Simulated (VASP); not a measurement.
# Shielding tensors and field gradients of CaO (Lime), part 3 of 3

Aim: NMR shielding tensors and field gradients of CaO (Lime). The cell is of the rock-salt type, one of the forms listed for this formula. The start is a cell from a database of measured crystal structures.

VASP 6.6.1, plane waves and PAW; the level of theory is named at each step.

So far. Step 2 (Ground state): The cell has a gap of 3.73 eV on this mesh.

## Step 4: Another functional

This step: chemical shifts by linear response (GIPAW), PBEsol; plane waves and PAW (Ca_sv, O) (VASP 6.6.1).

The functional is changed, to see how much the shieldings depend on it.

Contents of INCAR:

```
SYSTEM = CaO
PREC = Accurate
ENCUT = 560
EDIFF = 1E-09
NELM = 100
ISMEAR = 0
SIGMA = 0.01
LREAL = .FALSE.
ALGO = Normal
GGA = PS
NBANDS = 14
LWAVE = .FALSE.
LCHARG = .FALSE.
KPAR = 4
LCHIMAG = .TRUE.
LEFG = .TRUE.
DQ = 0.001
ICHIBARE = 1
LNMR_SYM_RED = .TRUE.
```

Contents of POSCAR:

```
CaO
1.0
    0.0000000000      2.4065000000      2.4065000000
    2.4065000000      0.0000000000      2.4065000000
    2.4065000000      2.4065000000      0.0000000000
Ca O
1 1
Direct
    0.0000000000      0.0000000000      0.0000000000
    0.5000000000      0.5000000000      0.5000000000
```

Contents of KPOINTS:

```
Automatic mesh
0
Gamma
8 8 8
0 0 0
```

Potentials, in the order of the species: Ca_sv and O (PBE family, release 64).

Launch:

```
$ mpirun -np 4 vasp_std
```

The log of the run:

```text
[banner, memory and clock lines left out]
running    4 mpi-ranks, on    1 nodes
 distrk:  each k-point on    1 cores,    4 groups
 distr:  one band on    1 cores,    1 groups

 POSCAR found type information on POSCAR CaO
 POSCAR found :  2 types and       2 ions
|                                                                             |
|               ----> ADVICE to this user running VASP <----                  |
|                                                                             |
|     You enforced a specific xc type in the INCAR file but a different       |
|     [... a line on the potential file left out ...]
|     I HOPE YOU KNOW WHAT YOU ARE DOING!                                     |
|                                                                             |

 LDA part: xc-table for (Slater+PW92), standard interpolation
 POSCAR, INCAR and KPOINTS ok, starting setup
 FFT: planning ... GRIDC
 FFT: planning ... GRID_SOFT
 FFT: planning ... GRID
 WAVECAR not read
 entering main loop
       N       E                     dE             d eps       ncg     rms          rms(c)
DAV:   1     0.133730042358E+03    0.13373E+03   -0.89801E+03   812   0.123E+03
DAV:   2    -0.896072044066E+01   -0.14269E+03   -0.13131E+03  1040   0.312E+02
DAV:   3    -0.147572656903E+02   -0.57965E+01   -0.57667E+01   872   0.674E+01
DAV:   4    -0.149235011299E+02   -0.16624E+00   -0.16604E+00  1250   0.998E+00
DAV:   5    -0.149245532259E+02   -0.10521E-02   -0.10521E-02   880   0.924E-01    0.806E+00
DAV:   6    -0.134947502463E+02    0.14298E+01   -0.49850E+00   880   0.222E+01    0.361E+00
DAV:   7    -0.134231029162E+02    0.71647E-01   -0.48483E-01   996   0.702E+00    0.176E+00
DAV:   8    -0.134081115986E+02    0.14991E-01   -0.70322E-02   960   0.288E+00    0.317E-01
DAV:   9    -0.134074235129E+02    0.68809E-03   -0.75414E-03  1032   0.632E-01    0.117E-01
DAV:  10    -0.134078833848E+02   -0.45987E-03   -0.82373E-04   906   0.372E-01    0.766E-02
DAV:  11    -0.134078131449E+02    0.70240E-04   -0.95841E-05  1054   0.144E-01    0.726E-03
DAV:  12    -0.134078123823E+02    0.76261E-06   -0.13913E-05   954   0.426E-02    0.623E-03
DAV:  13    -0.134078120963E+02    0.28599E-06   -0.12886E-06   902   0.140E-02    0.125E-03
DAV:  14    -0.134078121424E+02   -0.46110E-07   -0.12394E-07  1260   0.302E-03    0.226E-04
DAV:  15    -0.134078121489E+02   -0.64722E-08   -0.64084E-09   972   0.751E-04    0.232E-04
DAV:  16    -0.134078121399E+02    0.90454E-08   -0.15709E-09   668   0.372E-04    0.183E-05
DAV:  17    -0.134078121371E+02    0.27449E-08   -0.71965E-11   424   0.943E-05    0.188E-05
DAV:  18    -0.134078121375E+02   -0.40427E-09   -0.18745E-11   442   0.326E-05
ion   1
     0.0000000    -0.0000000    -0.0000000     0.0000000     0.0000000    -0.0000000
     0.0000398    -0.0000000    -0.0000000     0.0000000     0.0000000    -0.0000000
     0.0000548    -0.0000000    -0.0000000     0.0000000     0.0000000    -0.0000000
     0.0000754    -0.0000000    -0.0000000     0.0000000     0.0000000    -0.0000000
     0.0001039    -0.0000000    -0.0000000     0.0000000     0.0000000    -0.0000000

     0.0000000    -0.0000000     0.0000000     0.0000000     0.0000000    -0.0000000
     0.0000398    -0.0000000     0.0000000     0.0000000     0.0000000    -0.0000000
     0.0000548    -0.0000000     0.0000000     0.0000000     0.0000000    -0.0000000
     0.0000754    -0.0000000     0.0000000     0.0000000     0.0000000    -0.0000000
     0.0001039    -0.0000000     0.0000000     0.0000000     0.0000000    -0.0000000

ion   2
     0.0000000     0.0000000    -0.0000000    -0.0000000    -0.0000000    -0.0000000
     0.0000293     0.0000000    -0.0000000    -0.0000000    -0.0000000    -0.0000000
     0.0000403     0.0000000    -0.0000000    -0.0000000    -0.0000000    -0.0000000
     0.0000555     0.0000000    -0.0000000    -0.0000000    -0.0000000    -0.0000000
     0.0000765     0.0000000    -0.0000000    -0.0000000    -0.0000000    -0.0000000

     0.0000000     0.0000000    -0.0000000    -0.0000000    -0.0000000    -0.0000000
     0.0000293     0.0000000    -0.0000000    -0.0000000    -0.0000000    -0.0000000
     0.0000403     0.0000000    -0.0000000    -0.0000000    -0.0000000    -0.0000000
     0.0000555     0.0000000    -0.0000000    -0.0000000    -0.0000000    -0.0000000
     0.0000765     0.0000000    -0.0000000    -0.0000000    -0.0000000    -0.0000000

   1 F= -.13407812E+02 E0= -.13407812E+02  d E =-.912389-116
DAV:   1    -0.187853410597E+03   -0.18785E+03    0.00000E+00     0   0.000E+00
DAV:   2    -0.187853410597E+03    0.00000E+00    0.00000E+00     0   0.000E+00
BDIR= 1  IDIR= 2  IQ= -1
DAV:   1    -0.375690360937E+03   -0.37569E+03   -0.76878E-03   926   0.108E+00
DAV:   2    -0.375690403813E+03   -0.42876E-04   -0.42876E-04   902   0.176E-01
DAV:   3    -0.375690404002E+03   -0.18885E-06   -0.18883E-06  1200   0.110E-02
DAV:   4    -0.375690404003E+03   -0.53626E-09   -0.60688E-09   896   0.619E-04
       N       E                     dE             d eps       ncg     rms
RMM:   1    -0.498756517680E+02   -0.49876E+02   -0.10996E+02  1316   0.999E+01
RMM:   2    -0.522544938316E+02   -0.23788E+01   -0.78607E+00  1662   0.125E+01
RMM:   3    -0.524641065610E+02   -0.20961E+00   -0.57941E-01  1736   0.322E+00
RMM:   4    -0.524763609320E+02   -0.12254E-01   -0.39762E-02  1752   0.616E-01
RMM:   5    -0.524769414980E+02   -0.58057E-03   -0.13784E-03  1794   0.113E-01
RMM:   6    -0.524769792685E+02   -0.37770E-04   -0.13140E-04  1747   0.218E-02
RMM:   7    -0.524769825858E+02   -0.33173E-05   -0.10119E-05  1744   0.467E-03
RMM:   8    -0.524769828013E+02   -0.21553E-06   -0.42644E-07  1586   0.105E-03
RMM:   9    -0.524769828152E+02   -0.13919E-07   -0.46881E-08  1305   0.256E-04
RMM:  10    -0.524769828165E+02   -0.12975E-08   -0.39672E-09  1114   0.794E-05
RMM:  11    -0.524769828166E+02   -0.11801E-09   -0.27305E-10   972   0.456E-05
BDIR= 1  IDIR= 2  IQ=  0
DAV:   1    -0.375706826176E+03   -0.37571E+03   -0.60486E-12   442   0.174E-05
DAV:   2    -0.375706826176E+03   -0.18133E-10   -0.29985E-12   412   0.698E-06
       N       E                     dE             d eps       ncg     rms
RMM:   1    -0.498987805883E+02   -0.49899E+02   -0.11006E+02  1313   0.100E+02
RMM:   2    -0.522856009144E+02   -0.23868E+01   -0.78963E+00  1662   0.125E+01
RMM:   3    -0.524941307567E+02   -0.20853E+00   -0.57269E-01  1711   0.321E+00
RMM:   4    -0.525063142791E+02   -0.12184E-01   -0.39690E-02  1726   0.615E-01
RMM:   5    -0.525068882213E+02   -0.57394E-03   -0.13620E-03  1727   0.111E-01
RMM:   6    -0.525069253333E+02   -0.37112E-04   -0.13080E-04  1689   0.215E-02
[...]
RLQ:   9    -0.167209213021E+01   -0.46669E-09   -0.20626E-09   976   0.887E-05
BDIR= 3  IDIR= 1  IQ= -1
DAV:   1    -0.375718442486E+03   -0.37572E+03   -0.78180E-03   932   0.107E+00
DAV:   2    -0.375718485845E+03   -0.43359E-04   -0.43359E-04   878   0.172E-01
DAV:   3    -0.375718486066E+03   -0.22086E-06   -0.22089E-06  1236   0.106E-02
DAV:   4    -0.375718486066E+03   -0.58367E-09   -0.58413E-09   866   0.538E-04
       N       E                     dE             d eps       ncg     rms
RMM:   1    -0.483915625127E+02   -0.48392E+02   -0.10722E+02  1412   0.101E+02
RMM:   2    -0.508792365391E+02   -0.24877E+01   -0.87607E+00  1682   0.128E+01
RMM:   3    -0.511204025506E+02   -0.24117E+00   -0.79604E-01  1809   0.371E+00
RMM:   4    -0.511351386430E+02   -0.14736E-01   -0.43300E-02  1762   0.717E-01
RMM:   5    -0.511360878931E+02   -0.94925E-03   -0.25616E-03  1849   0.161E-01
RMM:   6    -0.511361499634E+02   -0.62070E-04   -0.23130E-04  1774   0.309E-02
RMM:   7    -0.511361546008E+02   -0.46374E-05   -0.93109E-06  1779   0.677E-03
RMM:   8    -0.511361550045E+02   -0.40371E-06   -0.15088E-06  1672   0.163E-03
RMM:   9    -0.511361550396E+02   -0.35054E-07   -0.43632E-08  1402   0.359E-04
RMM:  10    -0.511361550405E+02   -0.98075E-09   -0.21088E-09  1174   0.995E-05
BDIR= 3  IDIR= 1  IQ=  0
DAV:   1    -0.375706826176E+03   -0.37571E+03   -0.60576E-12   442   0.174E-05
DAV:   2    -0.375706826176E+03    0.58549E-11   -0.29584E-12   412   0.698E-06
       N       E                     dE             d eps       ncg     rms
RMM:   1    -0.483947843679E+02   -0.48395E+02   -0.10724E+02  1411   0.101E+02
RMM:   2    -0.508874885449E+02   -0.24927E+01   -0.87853E+00  1679   0.128E+01
RMM:   3    -0.511293544254E+02   -0.24187E+00   -0.79813E-01  1781   0.372E+00
RMM:   4    -0.511441499917E+02   -0.14796E-01   -0.43494E-02  1739   0.717E-01
RMM:   5    -0.511451058362E+02   -0.95584E-03   -0.25977E-03  1788   0.161E-01
RMM:   6    -0.511451682696E+02   -0.62433E-04   -0.23323E-04  1706   0.307E-02
RMM:   7    -0.511451729769E+02   -0.47072E-05   -0.97659E-06  1691   0.672E-03
RMM:   8    -0.511451733235E+02   -0.34659E-06   -0.98833E-07  1554   0.158E-03
RMM:   9    -0.511451733453E+02   -0.21827E-07   -0.62650E-08  1307   0.367E-04
RMM:  10    -0.511451733470E+02   -0.17046E-08   -0.50514E-09  1101   0.106E-04
RMM:  11    -0.511451733471E+02   -0.15882E-09   -0.45924E-10   947   0.528E-05
BDIR= 3  IDIR= 1  IQ=  1
DAV:   1    -0.375695377152E+03   -0.37570E+03   -0.78216E-03   938   0.107E+00
DAV:   2    -0.375695420461E+03   -0.43309E-04   -0.43309E-04   872   0.171E-01
DAV:   3    -0.375695420681E+03   -0.22012E-06   -0.22006E-06  1236   0.105E-02
DAV:   4    -0.375695420681E+03   -0.55189E-09   -0.58150E-09   872   0.535E-04
       N       E                     dE             d eps       ncg     rms
RMM:   1    -0.483976342720E+02   -0.48398E+02   -0.10725E+02  1412   0.101E+02
RMM:   2    -0.508952244841E+02   -0.24976E+01   -0.88092E+00  1679   0.128E+01
RMM:   3    -0.511377813617E+02   -0.24256E+00   -0.80022E-01  1807   0.372E+00
RMM:   4    -0.511526358353E+02   -0.14854E-01   -0.43680E-02  1762   0.718E-01
RMM:   5    -0.511536002100E+02   -0.96437E-03   -0.26010E-03  1850   0.162E-01
RMM:   6    -0.511536637573E+02   -0.63547E-04   -0.23573E-04  1774   0.310E-02
RMM:   7    -0.511536689673E+02   -0.52100E-05   -0.13430E-05  1780   0.687E-03
RMM:   8    -0.511536692985E+02   -0.33120E-06   -0.98204E-07  1672   0.160E-03
RMM:   9    -0.511536693207E+02   -0.22156E-07   -0.59911E-08  1407   0.368E-04
RMM:  10    -0.511536693223E+02   -0.16262E-08   -0.50162E-09  1175   0.103E-04
RMM:  11    -0.511536693225E+02   -0.13922E-09   -0.33489E-10  1041   0.511E-05
BDIR= 3  IDIR= 2  IQ= -1
DAV:   1    -0.375690360937E+03   -0.37569E+03   -0.76878E-03   926   0.108E+00
DAV:   2    -0.375690403813E+03   -0.42876E-04   -0.42876E-04   902   0.176E-01
DAV:   3    -0.375690404002E+03   -0.18881E-06   -0.18883E-06  1200   0.110E-02
DAV:   4    -0.375690404003E+03   -0.63648E-09   -0.60692E-09   896   0.619E-04
       N       E                     dE             d eps       ncg     rms
RMM:   1    -0.532842686215E+02   -0.53284E+02   -0.12286E+02  1344   0.102E+02
RMM:   2    -0.566505066714E+02   -0.33662E+01   -0.12234E+01  1662   0.142E+01
RMM:   3    -0.569299833982E+02   -0.27948E+00   -0.79089E-01  1767   0.376E+00
RMM:   4    -0.569455203923E+02   -0.15537E-01   -0.47502E-02  1746   0.760E-01
RMM:   5    -0.569465163503E+02   -0.99596E-03   -0.24532E-03  1805   0.168E-01
RMM:   6    -0.569465822166E+02   -0.65866E-04   -0.25278E-04  1743   0.344E-02
RMM:   7    -0.569465876401E+02   -0.54236E-05   -0.11888E-05  1703   0.727E-03
RMM:   8    -0.569465878974E+02   -0.25723E-06   -0.90916E-07  1623   0.182E-03
RMM:   9    -0.569465879159E+02   -0.18513E-07   -0.37451E-08  1361   0.397E-04
RMM:  10    -0.569465879168E+02   -0.93695E-09   -0.25336E-09  1136   0.111E-04
BDIR= 3  IDIR= 2  IQ=  0
DAV:   1    -0.375706826176E+03   -0.37571E+03   -0.62276E-12   442   0.174E-05
DAV:   2    -0.375706826176E+03    0.21998E-10   -0.22874E-12   412   0.698E-06
       N       E                     dE             d eps       ncg     rms
RMM:   1    -0.532645011505E+02   -0.53265E+02   -0.12275E+02  1343   0.102E+02
RMM:   2    -0.566161295702E+02   -0.33516E+01   -0.12165E+01  1662   0.142E+01
RMM:   3    -0.568944228867E+02   -0.27829E+00   -0.78854E-01  1739   0.375E+00
RMM:   4    -0.569098808981E+02   -0.15458E-01   -0.47264E-02  1723   0.759E-01
RMM:   5    -0.569108648959E+02   -0.98400E-03   -0.24399E-03  1748   0.168E-01
RMM:   6    -0.569109291938E+02   -0.64298E-04   -0.24914E-04  1682   0.341E-02
RMM:   7    -0.569109341103E+02   -0.49165E-05   -0.81963E-06  1627   0.712E-03
RMM:   8    -0.569109343854E+02   -0.27508E-06   -0.91938E-07  1527   0.180E-03
RMM:   9    -0.569109344036E+02   -0.18248E-07   -0.40582E-08  1269   0.394E-04
RMM:  10    -0.569109344047E+02   -0.10761E-08   -0.26131E-09  1059   0.113E-04
RMM:  11    -0.569109344048E+02   -0.84526E-10   -0.25671E-10   893   0.514E-05
BDIR= 3  IDIR= 2  IQ=  1
DAV:   1    -0.375723031780E+03   -0.37572E+03   -0.76850E-03   920   0.108E+00
DAV:   2    -0.375723074677E+03   -0.42897E-04   -0.42897E-04   896   0.176E-01
DAV:   3    -0.375723074863E+03   -0.18629E-06   -0.18629E-06  1218   0.110E-02
DAV:   4    -0.375723074864E+03   -0.59975E-09   -0.61203E-09   872   0.624E-04
       N       E                     dE             d eps       ncg     rms
RMM:   1    -0.532443048107E+02   -0.53244E+02   -0.12264E+02  1342   0.102E+02
RMM:   2    -0.565812620231E+02   -0.33370E+01   -0.12096E+01  1665   0.142E+01
RMM:   3    -0.568583699886E+02   -0.27711E+00   -0.78616E-01  1768   0.375E+00
RMM:   4    -0.568737446804E+02   -0.15375E-01   -0.46984E-02  1749   0.758E-01
RMM:   5    -0.568747213223E+02   -0.97664E-03   -0.24176E-03  1803   0.167E-01
RMM:   6    -0.568747851400E+02   -0.63818E-04   -0.24525E-04  1742   0.340E-02
RMM:   7    -0.568747900210E+02   -0.48809E-05   -0.85235E-06  1699   0.713E-03
RMM:   8    -0.568747903015E+02   -0.28053E-06   -0.93426E-07  1627   0.181E-03
RMM:   9    -0.568747903203E+02   -0.18806E-07   -0.42956E-08  1354   0.396E-04
RMM:  10    -0.568747903214E+02   -0.10455E-08   -0.26118E-09  1135   0.111E-04
RMM:  11    -0.568747903214E+02   -0.83475E-10   -0.24920E-10   965   0.511E-05
       N       E                     dE             d eps       ncg     rms
RLQ:   1    -0.163205229338E+01   -0.16321E+01   -0.19381E+01  1302   0.336E+01
RLQ:   2    -0.169239128352E+01   -0.60339E-01   -0.18467E-01  1443   0.133E+00
RLQ:   3    -0.169613106743E+01   -0.37398E-02   -0.93714E-03  1478   0.225E-01
RLQ:   4    -0.169634962859E+01   -0.21856E-03   -0.53723E-04  1471   0.502E-02
RLQ:   5    -0.169636506407E+01   -0.15435E-04   -0.52099E-05  1382   0.128E-02
RLQ:   6    -0.169636606968E+01   -0.10056E-05   -0.22733E-06  1154   0.266E-03
RLQ:   7    -0.169636613824E+01   -0.68554E-07   -0.26207E-07  1033   0.716E-04
RLQ:   8    -0.169636614214E+01   -0.39037E-08   -0.11404E-08   905   0.178E-04
RLQ:   9    -0.169636614245E+01   -0.30467E-09   -0.86466E-10   811   0.672E-05
```

Wall time 50 s (4 MPI ranks of Intel Xeon 6975P-C (Granite Rapids), shared host); peak memory 0.82 GiB.

From OUTCAR (step 4):

```text
The static configuration has the point symmetry O_h .

 Found     29 irreducible k-points:

   NELECT =      16.0000    total number of electrons

  Total       -0.4448987     -0.4448987     -0.4448987     -0.0000000     -0.0000000      0.0000000
  in kB      -25.5731424    -25.5731424    -25.5731424     -0.0000000     -0.0000000      0.0000000
  external PRESSURE =     -25.5731424 kB  Pullay stress =       0.0000000 kB

 POSITION                                       TOTAL-FORCE (eV/Angst)
 -----------------------------------------------------------------------------------
      0.00000      0.00000      0.00000        -0.000000      0.000000     -0.000000
      2.40650      2.40650      2.40650         0.000000     -0.000000      0.000000
 -----------------------------------------------------------------------------------
    total drift:                                0.000000      0.000000      0.000000

  ORBITAL MAGNETIC SUSCEPTIBILITY, excluding core contribution
 -------------------------------------------------------------
  Approximate magnetic susceptibility, pGv (10^-6 cm^3/mole)
     1        -13.992043          0.000000         -0.000000
     2          0.000000        -13.992043          0.000000
     3          0.000000         -0.000000        -13.992043
 -------------------------------------------------------------
  Approximate magnetic susceptibility, vGv (10^-6 cm^3/mole)
     1        -11.647101          0.000000          0.000000
     2         -0.000000        -11.647101         -0.000000
     3         -0.000000         -0.000000        -11.647101

  BDIR labels direction of applied magnetic field (i.e. B0)
  For BDIR==1, B0 along x-axis, etc.
  Induced field listed along cartesian directions for each BDIR
 ------------------------------------------------------------------------------------------
                 EXCLUDING G=0 CONTRIBUTION              INCLUDING G=0 CONTRIBUTION
 ------------------------------------------------------------------------------------------
  ion  BDIR            X           Y           Z                X           Y           Z
          (   iso_shield        span        skew ) (   iso_shield        span        skew )
 ------------------------------------------------------------------------------------------
    1     1     938.6536     -0.0000      0.0000         946.1235     -0.0000      0.0000
          2      -0.0000    938.6536     -0.0000          -0.0000    946.1235     -0.0000
          3      -0.0000     -0.0000    938.6536          -0.0000     -0.0000    946.1235
          (     938.6536      0.0000      0.0000 ) (     946.1235      0.0000      0.0000 )

    2     1    -167.6418      0.0000      0.0000        -160.1718     -0.0000      0.0000
          2       0.0000   -167.6418      0.0000           0.0000   -160.1718      0.0000
          3      -0.0000      0.0000   -167.6418          -0.0000      0.0000   -160.1718
          (    -167.6418      0.0000      0.0000 ) (    -160.1718      0.0000      0.0000 )
 ------------------------------------------------------------------------------------------

[... 10 parts as in an earlier step ...]

[... 1 further part left out ...]
```

The PAW data sets were made with PBE, which is usual practice but a small mismatch for other functionals.

This step gave:

```
free energy (TOTEN)            : -13.41 eV
Fermi energy                   : 2.330 eV
pressure                       : -2.557 GPa
gap on the k-mesh              : 3.537 eV
least direct gap on the k-mesh : 3.916 eV
```

Valence and core; the G = 0 term is that of a spherical sample. NMR shielding, by row:

```tsv
atom	isotropic shielding (ppm)	span (ppm)	skew	isotropic shielding without the G = 0 term (ppm)
Ca1	946.1	0	-	938.7
O2	-160.2	0	-	-167.6
```

Electric field gradients, by row:

```tsv
atom	Vxx (V/Å²)	Vyy (V/Å²)	Vzz (V/Å²)	asymmetry
Ca1	0	0	0.001	-
O2	0.001	0.001	-0.002	-
```

Against the first run the largest change is -13.0 ppm, on O2.

## Step 5: Summary

This step: chemical shifts by linear response (GIPAW), PBE, PBEsol; plane waves and PAW (VASP 6.6.1).

No new run; the numbers come from the runs before.

Isotropic shieldings. Cost is wall time times ranks on a shared host. Shieldings by setting:

```tsv
run	ENCUT (eV)	k mesh	Ca1 a (ppm)	O2 b (ppm)	cost (core minutes)
first run	560	8x8x8	957.1	-147.1	3.33
another functional	560	8x8x8	946.1	-160.2	3.33
```

## Step 6: What came out

- Ca, isotropic shielding: 957.1 ppm
- O, isotropic shielding: -147.1 ppm

At PBE the isotropic shieldings are Ca 957.1 ppm; O -147.1 ppm. In the first run all tensors are isotropic to 0.5 ppm, as the cubic site symmetry asks. In the undistorted cell the field gradients vanish by symmetry; what its table shows is numerical noise. Against the first shielding run, the one with another functional moves the shieldings by at most 13 ppm. Shifts were not obtained, since a shift is the shielding of a reference compound, computed alike, less these values. The G = 0 term is the part set by the sample's shape, taken here for a sphere. Semilocal functionals put the empty Ca 3d states too low, a known bias of shieldings near Ca. No finer mesh was run. The cell is of the rock-salt type, one of the forms listed for this formula.

[Lines on the potential files, build, host, timing and source positions are cut from VASP's logs without a mark.]

[Logs are printed without paths, hosts, clocks, repeated set-up lines and the standing remarks that a program may print on its own settings, such as how far it seeks lower states.]

[Hosts, paths, dates, database ids (printed as entryN), source tags and the programs' standing remarks are cut or masked in the printed files.]
